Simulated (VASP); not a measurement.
# LaGa3Cu (scan) (I4mm) in VASP: single point with r2SCAN

Aim: the single point of LaGa3Cu (scan) with r2SCAN.

All numbers are computed with VASP 6.6.1; they aren't measurements. Logs are shortened: lines on timing, memory, paths and dates and some standing lists are left out, and cuts for length are marked.

### 1 Starting point

Symmetry: I4mm, No. 107, tetragonal system. Conventional cell: a = 4.290 Å, b = 4.290 Å, c = 10.390 Å, α = 90.00°, β = 90.00°, γ = 90.00°. La (site symmetry 4mm) has 12 Ga at 3.20 to 3.38 Å and 4 Cu at 3.34 Å as nearest neighbours. Around Ga (site symmetry 2mm) lie 2 Cu at 2.45 Å and 2 Ga at 2.67 Å. Ga (site symmetry 4mm) has 1 Cu at 2.42 Å and 4 Ga at 2.67 Å as nearest neighbours. Around Cu (site symmetry 4mm) lie 5 Ga at 2.42 to 2.45 Å.

### 2 Single point, r2SCAN

POSCAR reads:

```
LaGa3Cu
1.0
   -2.1452426207      2.1452426207      5.1952057825
    2.1452426207     -2.1452426207      5.1952057825
    2.1452426207      2.1452426207     -5.1952057825
La Ga Cu
1 3 1
Direct
    0.1405601041      0.1405601041      0.0000000000
    0.8920758935      0.3920758935      0.5000000000
    0.3920758935      0.8920758935      0.5000000000
    0.7393369735      0.7393369735      0.0000000000
    0.5068511355      0.5068511355      0.0000000000
```

INCAR.step1 reads:

```
SYSTEM = LaGa3Cu
PREC     = Accurate       ! precision mode
ENCUT    = 520            ! plane-wave cutoff, eV
ISMEAR   = 0              ! smearing method
SIGMA    = 0.1            ! smearing width, eV
LREAL    = .FALSE.        ! projectors in reciprocal space
LASPH    = .TRUE.         ! aspherical terms in the spheres
NELM     = 100            ! most SCF steps
NBANDS   = 38             ! bands
GGA      = PE             ! functional
ALGO     = Normal         ! electronic algorithm
EDIFF    = 1E-4           ! SCF threshold, eV
LWAVE    = .TRUE.         ! write WAVECAR
LCHARG   = .FALSE.        ! write CHGCAR
```

INCAR.step2 reads:

```
SYSTEM = LaGa3Cu
PREC     = Accurate       ! precision mode
ENCUT    = 520            ! plane-wave cutoff, eV
EDIFF    = 1E-7           ! SCF threshold, eV
ISMEAR   = 0              ! smearing method
SIGMA    = 0.1            ! smearing width, eV
LREAL    = .FALSE.        ! projectors in reciprocal space
LASPH    = .TRUE.         ! aspherical terms in the spheres
NELM     = 100            ! most SCF steps
ALGO     = Normal         ! electronic algorithm
ISIF     = 2              ! what is computed and relaxed
LWAVE    = .FALSE.        ! write WAVECAR
LCHARG   = .FALSE.        ! write CHGCAR
METAGGA  = R2SCAN         ! meta-GGA
LMIXTAU  = .TRUE.       
NBANDS   = 38             ! bands
ISTART   = 1
```

KPOINTS reads:

```
Automatic mesh
0
G
  6 6 6
  0 0 0
```

Potentials or basis: VASP PAW PBE potentials, release 64 (La, Ga_d, Cu).

Launch:

```console
> cat potpaw_PBE.64/La/POTCAR potpaw_PBE.64/Ga_d/POTCAR potpaw_PBE.64/Cu/POTCAR > POTCAR
> cp INCAR.step1 INCAR
> mpirun -np 1 vasp_std > vasp.out
> cp INCAR.step2 INCAR
> mpirun -np 1 vasp_std > vasp.out
```

OUTCAR:

```text
SYSTEM = LaGa3Cu
   PREC = Accurate
   ENCUT = 520
   EDIFF = 1E-7
   ISMEAR = 0
   LREAL = .FALSE.
   LASPH = .TRUE.
   NELM = 100
   ISIF = 2
   METAGGA = R2SCAN
   ISTART = 1

 ion  position               nearest neighbor table
   1  0.141  0.141  0.000-   4 3.20   4 3.20   4 3.20   4 3.20
   2  0.892  0.392  0.500-   5 2.45   5 2.45   4 2.67   4 2.67
   3  0.392  0.892  0.500-   5 2.45   5 2.45   4 2.67   4 2.67
   4  0.739  0.739  0.000-   5 2.42   2 2.67   3 2.67   2 2.67   3 2.67   1 3.20   1 3.20   1 3.20
                             1 3.20
   5  0.507  0.507  0.000-   4 2.42   3 2.45   2 2.45   3 2.45   2 2.45

  LATTYP: Found a body centered tetragonal cell.
 ALAT       =     4.2904852414
 C/A-ratio  =     2.4217334358

  Lattice vectors:

 A1 = (  -2.1452426207,   2.1452426207,   5.1952057825)
 A2 = (   2.1452426207,  -2.1452426207,   5.1952057825)
 A3 = (   2.1452426207,   2.1452426207,  -5.1952057825)

Analysis of symmetry for initial positions (statically):
=====================================================================
 Subroutine PRICEL returns:
 Original cell was already a primitive cell.

 Routine SETGRP: Setting up the symmetry group for a
 body centered tetragonal supercell.

 Subroutine GETGRP returns: Found  8 space group operations
 (whereof  8 operations were pure point group operations)
 out of a pool of 16 trial point group operations.

The static configuration has the point symmetry C_4v.

Analysis of symmetry for dynamics (positions and initial velocities):
=====================================================================
 Subroutine PRICEL returns:
 Original cell was already a primitive cell.

 Routine SETGRP: Setting up the symmetry group for a
 body centered tetragonal supercell.

 Subroutine GETGRP returns: Found  8 space group operations
 (whereof  8 operations were pure point group operations)
 out of a pool of 16 trial point group operations.

The dynamic configuration has the point symmetry C_4v.

 Subroutine INISYM returns: Found  8 space group operations
 (whereof  8 operations are pure point group operations),
 and found     1 'primitive' translations

----------------------------------------------------------------------------------------

                                     Primitive cell

  volume of cell :      95.6347

  direct lattice vectors                    reciprocal lattice vectors
    -2.145242621  2.145242621  5.195205783     0.000000000  0.233073870  0.096242578
     2.145242621 -2.145242621  5.195205783     0.233073870  0.000000000  0.096242578
     2.145242621  2.145242621 -5.195205783     0.233073870  0.233073870  0.000000000

  length of vectors
     6.016169456  6.016169456  6.016169456     0.252162771  0.252162771  0.329616228

  position of ions in fractional coordinates (direct lattice)
     0.140560104  0.140560104  0.000000000
     0.892075893  0.392075893  0.500000000
     0.392075893  0.892075893  0.500000000
     0.739336974  0.739336974  0.000000000
     0.506851135  0.506851135  0.000000000

  ion indices of the primitive-cell ions
   primitive index   ion index
                 1           1
                 2           2
                 3           3
                 4           4
                 5           5

----------------------------------------------------------------------------------------

 KPOINTS: Automatic mesh

Automatic generation of k-mesh.
 Grid dimensions read from file:
 generate k-points for:    6    6    6

 Generating k-lattice:

  Cartesian coordinates                     Fractional coordinates (reciprocal lattice)
     0.000000000  0.038845645  0.016040430     0.166666667 -0.000000000  0.000000000
     0.038845645  0.000000000  0.016040430    -0.000000000  0.166666667  0.000000000
     0.038845645  0.038845645  0.000000000     0.000000000  0.000000000  0.166666667

  Length of vectors
     0.042027128  0.042027128  0.054936038

  Shift w.r.t. Gamma in fractional coordinates (k-lattice)
     0.000000000  0.000000000  0.000000000

 Subroutine IBZKPT returns following result:
 ===========================================

 Found     30 irreducible k-points:

 Following reciprocal coordinates:
            Coordinates               Weight
  0.000000  0.000000  0.000000      1.000000
  0.166667  0.000000 -0.000000      8.000000
  0.333333  0.000000 -0.000000      8.000000
  0.500000  0.000000 -0.000000      4.000000
  0.166667  0.166667  0.000000      8.000000
  0.333333  0.166667 -0.000000     16.000000
[... 16 lines left out ...]
 -0.333333 -0.333333  0.166667      8.000000
 -0.166667 -0.333333  0.166667      8.000000
 [... further k-points ...]
   k-points           NKPTS =     30   k-points in BZ     NKDIM =     30   number of bands    NBANDS=     38
   number of dos      NEDOS =    301   number of ions     NIONS =      5
   total plane-waves  NPLWV = 110592
   dimension x,y,z NGX =    48 NGY =   48 NGZ =   48
   dimension x,y,z NGXF=    96 NGYF=   96 NGZF=   96
   ions per type =               1   3   1
   NGX,Y,Z   is equivalent  to a cutoff of  13.26, 13.26, 13.26 a.u.
   NGXF,Y,Z  is equivalent  to a cutoff of  26.53, 26.53, 26.53 a.u.
 SYSTEM =  LaGa3Cu
   PREC   = accura    normal or accurate (medium, high low for compatibility)
   ISTART =      1    job   : 0-new  1-cont  2-samecut
   ICHARG =      0    charge: 1-file 2-atom 10-const
   ISPIN  =      1    spin polarized calculation?
   LNONCOLLINEAR =      F non collinear calculations
   LSORBIT =      F    spin-orbit coupling
   LASPH  =      T    aspherical Exc in radial PAW
   ENCUT  =  520.0 eV  38.22 Ry    6.18 a.u.  11.19 11.19 11.19*2*pi/ulx,y,z
   NELM   =    100;   NELMIN=  2; NELMDL=  0     # of ELM steps
   EDIFF  = 0.1E-06   stopping-criterion for ELM
   LREAL  =      F    real-space projection
   EDIFFG = 0.1E-05   stopping-criterion for IOM
   NSW    =      0    number of steps for IOM
   IBRION =     -1    ionic relax: 0-MD 1-quasi-New 2-CG
   NFREE  =      0    steps in history (QN), initial steepest desc. (CG)
   ISIF   =      2    stress and relaxation
   ISYM   =      2    0-nonsym 1-usesym 2-fastsym
   POTIM  = 0.5000    time-step for ionic-motion
   TEBEG  =    0.0;   TEEND  =   0.0 temperature during run
   PSTRESS=    0.0 pullay stress
   NELECT =      61.0000    total number of electrons
   NUPDOWN=      -1.0000    fix difference up-down
   EMIN   =  10.00;   EMAX   =-10.00  energy-range for DOS
   EFERMI =   0.00;   METHOD = LEGACY
   ISMEAR =     0;   SIGMA  =   0.10  broadening in eV -4-tet -1-fermi 0-gaus
   EFERMI_NEDOS =   21; number of points for ismear=-14 and -15
   IALGO  =     38    algorithm
   IMIX   =      4    mixing-type and parameters
     AMIX     =   0.40;   BMIX     =  1.00
     AMIX_MAG =   1.60;   BMIX_MAG =  1.00
  volume/ion in A,a.u.               =      19.13       129.07
  Fermi-wavevector in a.u.,A,eV,Ry     =   1.409223  2.663044 27.019921  1.985908
  Thomas-Fermi vector in A             =   2.531300
   LORBIT       =      0    0 simple, 1 ext, 2 COOP (PROOUT), +10 PAW based schemes
   METAGGA = R2SCAN    functional components
   LHFCALC =     F    Hartree Fock is set to
   AEXX    =    0.0000 exact exchange contribution
   IVDW    =     0    specifies the selected vdW correction
   LEPSILON=     F    determine dielectric tensor
   LRPA    =     F    only Hartree local field effects (RPA)
 non-spin polarized calculation
 Gauss-broadening in eV      SIGMA  =   0.10
  energy-cutoff  :      520.00
  volume of cell :       95.63
 maximum number of plane-waves:      2599
 NGX is ok and might be reduce to    48
   NGX = 23   NGY = 23   NGZ = 23

 number of electron      61.0000000 magnetization

 Free energy of the ion-electron system (eV)
  ---------------------------------------------------
  ext. energy  EPLUGINS =         0.00000000
  ---------------------------------------------------
  free energy    TOTEN  =       -77.96293512 eV

  energy without entropy =      -77.95091030  energy(sigma->0) =      -77.95692271

 E-fermi :   7.3522     XC(G=0): -12.1267

 val. band max:        7.3308031210   @ k =   0.0000   0.0000   0.0000
 cond. band min:       7.3529950881   @ k =   0.1667   0.1667   0.0000
 fundamental gap:      0.0221919671
 Fermi energy:         7.3522342559

 k-point     1 :       0.0000    0.0000    0.0000
  band No.  band energies     occupation
      1     -26.4787      2.00000
      2      -9.9432      2.00000
      3      -9.7078      2.00000
      4      -9.7078      2.00000
      5      -8.0733      2.00000
      6      -8.0329      2.00000
[... 30 lines left out ...]
     37       9.8750      0.00000
     38      10.0855      0.00000

 k-point     2 :       0.1667    0.0000   -0.0000
  band No.  band energies     occupation
      1     -26.4748      2.00000
      2      -9.9390      2.00000
      3      -9.7902      2.00000
      4      -9.7057      2.00000
      5      -8.0543      2.00000
      6      -8.0376      2.00000
[... 30 lines left out ...]
     37       9.8671      0.00000
     38      10.0905      0.00000

 k-point     3 :       0.3333    0.0000   -0.0000
  band No.  band energies     occupation
      1     -26.4668      2.00000
      2      -9.9568      2.00000
      3      -9.9179      2.00000
      4      -9.7012      2.00000
      5      -8.0273      2.00000
      6      -8.0241      2.00000
[... 30 lines left out ...]
     37       9.8333      0.00000
     38       9.9991      0.00000

 k-point     4 :       0.5000    0.0000   -0.0000
  band No.  band energies     occupation
      1     -26.4629      2.00000
      2     -10.0252      2.00000
      3      -9.9176      2.00000
      4      -9.6989      2.00000
      5      -8.0204      2.00000
      6      -7.9933      2.00000
[... 30 lines left out ...]
     37       9.7959      0.00000
     38       9.9116      0.00000
[... 703 lines left out ...]
      4      -9.6988      2.00000
      5      -8.0312      2.00000
      6      -8.0258      2.00000
[... 30 lines left out ...]
     37       9.8146      0.00000
     38       9.9155      0.00000

 k-point    23 :      -0.3333   -0.3333    0.1667
  band No.  band energies     occupation
      1     -26.4705      2.00000
      2      -9.9679      2.00000
      3      -9.7880      2.00000
      4      -9.7678      2.00000
      5      -8.0631      2.00000
      6      -8.0264      2.00000
[... 30 lines left out ...]
     37       9.7540      0.00000
     38      10.0320      0.00000

 k-point    24 :      -0.1667   -0.3333    0.1667
  band No.  band energies     occupation
      1     -26.4744      2.00000
      2      -9.9675      2.00000
      3      -9.7856      2.00000
      4      -9.7023      2.00000
      5      -8.0534      2.00000
      6      -8.0492      2.00000
[... 30 lines left out ...]
     37       9.8416      0.00000
     38      10.0099      0.00000

 [... further k-points ...]

------------------------ aborting loop because EDIFF is reached ----------------------------------------

  FORCE on cell =-STRESS in cart. coord.  units (eV):
  Direction    XX          YY          ZZ          XY          YZ          ZX
  --------------------------------------------------------------------------------------
  -------------------------------------------------------------------------------------
  Total       -0.1598015     -0.1598015     -0.1210961      0.0000000      0.0000000      0.0000000
  in kB       -2.6771701     -2.6771701     -2.0287334      0.0000000      0.0000000      0.0000000
  external PRESSURE =      -2.4610245 kB  Pullay stress =       0.0000000 kB

 VOLUME and BASIS-vectors are now :
 -----------------------------------------------------------------------------
  energy-cutoff  :      520.00
  volume of cell :       95.63
      direct lattice vectors                 reciprocal lattice vectors
    -2.145242621  2.145242621  5.195205783     0.000000000  0.233073870  0.096242578
     2.145242621 -2.145242621  5.195205783     0.233073870  0.000000000  0.096242578
     2.145242621  2.145242621 -5.195205783     0.233073870  0.233073870  0.000000000

 POSITION                                       TOTAL-FORCE (eV/Angst)
 -----------------------------------------------------------------------------------
      0.00000      0.00000      1.46048         0.000000      0.000000     -0.018495
     -0.00000      2.14524      4.07383        -0.000000     -0.000000      0.009201
      2.14524     -0.00000      4.07383         0.000000      0.000000      0.009201
      0.00000      0.00000      7.68202        -0.000000     -0.000000     -0.022321
      0.00000      0.00000      5.26639        -0.000000     -0.000000      0.022414
 -----------------------------------------------------------------------------------
    total drift:                               -0.000098     -0.000098     -0.020887

  FREE ENERGIE OF THE ION-ELECTRON SYSTEM (eV)
  ---------------------------------------------------
  free  energy   TOTEN  =       -77.9629351194 eV

  energy  without entropy=      -77.9509102957  energy(sigma->0) =      -77.95692271
```

It took 33 min on 1 thread of Intel Xeon Platinum 8259CL at 2.50GHz (Skylake/Cascade Lake), shared host; peak memory 0.45 GiB.

Results:

```
Free energy            : -77.9629 eV
Pressure               : -0.2 GPa
Largest force          : 0.022 eV/Å
Band gap on the k mesh : none (metal or under the smearing width)
```

Forces in eV/Å, atoms in the order of the input:
```
La   0.000  0.000 -0.018
Ga   0.000  0.000  0.009
Ga   0.000  0.000  0.009
Ga   0.000  0.000 -0.022
Cu   0.000  0.000  0.022
```

Levels at points of the mesh, in eV from the Fermi level:
| k point | band 26 | band 27 | band 28 | band 29 | band 30 | band 31 | band 32 | band 33 | band 34 | band 35 |
| --- | --- | --- | --- | --- | --- | --- | --- | --- | --- | --- |
| (0.00, 0.00, 0.00) | -3.47 | -2.95 | -1.81 | -1.81 | -1.71 | -0.02 | 1.39 | 1.39 | 2.42 | 2.47 |
| (0.50, 0.00, 0.00) | -3.49 | -3.16 | -2.86 | -1.21 | 0.10 | 0.59 | 0.68 | 1.55 | 1.77 | 2.36 |
| (0.50, 0.50, 0.00) | -3.40 | -3.36 | -3.23 | -2.47 | -2.08 | -1.41 | 2.10 | 2.25 | 2.35 | 2.55 |
| (0.50, 0.50, 0.50) | -3.47 | -1.78 | -1.71 | -1.71 | 0.48 | 1.52 | 1.52 | 1.58 | 1.82 | 2.19 |

Caveat: the PAW data sets were made with another functional, which shifts forces and pressure a little. Spin-orbit coupling is left out, which matters for the levels of La.
